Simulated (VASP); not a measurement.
Here is a VASP 6.6.1 calculation.

Contents of INCAR:

```
ALGO = Normal
EDIFF = 1E-6
ENCUT = 520
GGA = PE
ISIF = 2
ISMEAR = -1
LASPH = True
LCHARG = False
LREAL = Auto
LWAVE = False
NBANDS = 108
NELM = 100
PREC = Accurate
SIGMA = 0.05
```

Contents of KPOINTS:

```
k-points
0
Gamma
  1 1 1
```

POSCAR

```
Ca12Sn4H7
1.0
    4.4330000000     -5.6855000000      0.0000000000
    4.4330000000      5.6855000000      0.0000000000
    0.0000000000      0.0000000000     10.4400000000
Ca Sn H
12 4 7
Direct
    0.8551984379      0.0500801545      0.1204789272
    0.0784753197      0.9235549081      0.3887835249
    0.8685562217      0.5936815405      0.1290517241
    0.1491085211      0.4367701164      0.3719923372
    0.5614434630      0.8180963520      0.3904022989
    0.4263310625      0.1962721407      0.1425478927
    0.9292580909      0.1341301338      0.6310727969
    0.0779270526      0.8869500058      0.8569827586
    0.7960397117      0.5676868843      0.6142720307
    0.1822706340      0.4269105074      0.8793199234
    0.5762212498      0.8777602525      0.8584482759
    0.4304911817      0.1623353466      0.6118199234
    0.3313017740      0.7262890223      0.1094252874
    0.7228549042      0.2397663456      0.3805747126
    0.2780439992      0.6603498650      0.6342911877
    0.6917724481      0.3477042043      0.8778927203
    0.8001513213      0.8247753649      0.2627011494
    0.8413202974      0.8127739954     -0.0189750958
    0.1150472677      0.2482281665      0.1837356322
    0.2039301322      0.2018898543      0.4931992337
    0.8127223177      0.8364317540      0.7523180077
    0.8144108851      0.8753026272      0.5062452107
    0.1728727804      0.1504297235      0.7550000000
```

Potentials or basis: VASP PAW PBE potentials, release 64 (Ca_sv, Sn_d, H).

Run with:

```bash
$ cat potpaw_PBE.64/Ca_sv/POTCAR potpaw_PBE.64/Sn_d/POTCAR potpaw_PBE.64/H/POTCAR > POTCAR
$ mpirun -np 1 vasp_gam > vasp.out
```

Question: What does it give for the pressure?

Answer: 1.6 GPa.

Question: Predict the band gap on the k mesh.

Answer: None (metal or under the smearing width).

Question: What does it give for the largest force?

Answer: 0.990 eV/Å.

Forces in eV/Å, atoms in the order of the input:
```
Ca   0.136  0.806  0.047
Ca  -0.134 -0.271 -0.516
Ca  -0.703 -0.130  0.023
Ca   0.414 -0.192 -0.362
Ca  -0.731  0.080 -0.420
Ca   0.029 -0.020 -0.055
Ca  -0.311  0.155  0.037
Ca  -0.060 -0.893  0.135
Ca   0.510  0.329  0.195
Ca   0.111 -0.094  0.086
Ca  -0.558 -0.133  0.365
Ca   0.028  0.111  0.679
Sn   0.183  0.569  0.573
Sn   0.652  0.635 -0.388
Sn   0.313  0.722 -0.444
Sn  -0.146 -0.499  0.044
H    0.183 -0.558 -0.104
H   -0.115  0.460  0.375
H    0.257 -0.583  0.129
H   -0.504  0.179 -0.193
H    0.175 -0.122 -0.533
H   -0.135 -0.567  0.265
H    0.406  0.017  0.063
```

Timing: the PBE single point behind this (23 atoms in its input) took 74 s of wall time on one MPI rank of Intel Xeon Platinum 8488C (Sapphire Rapids). The host was shared with other jobs, which can slow a run.
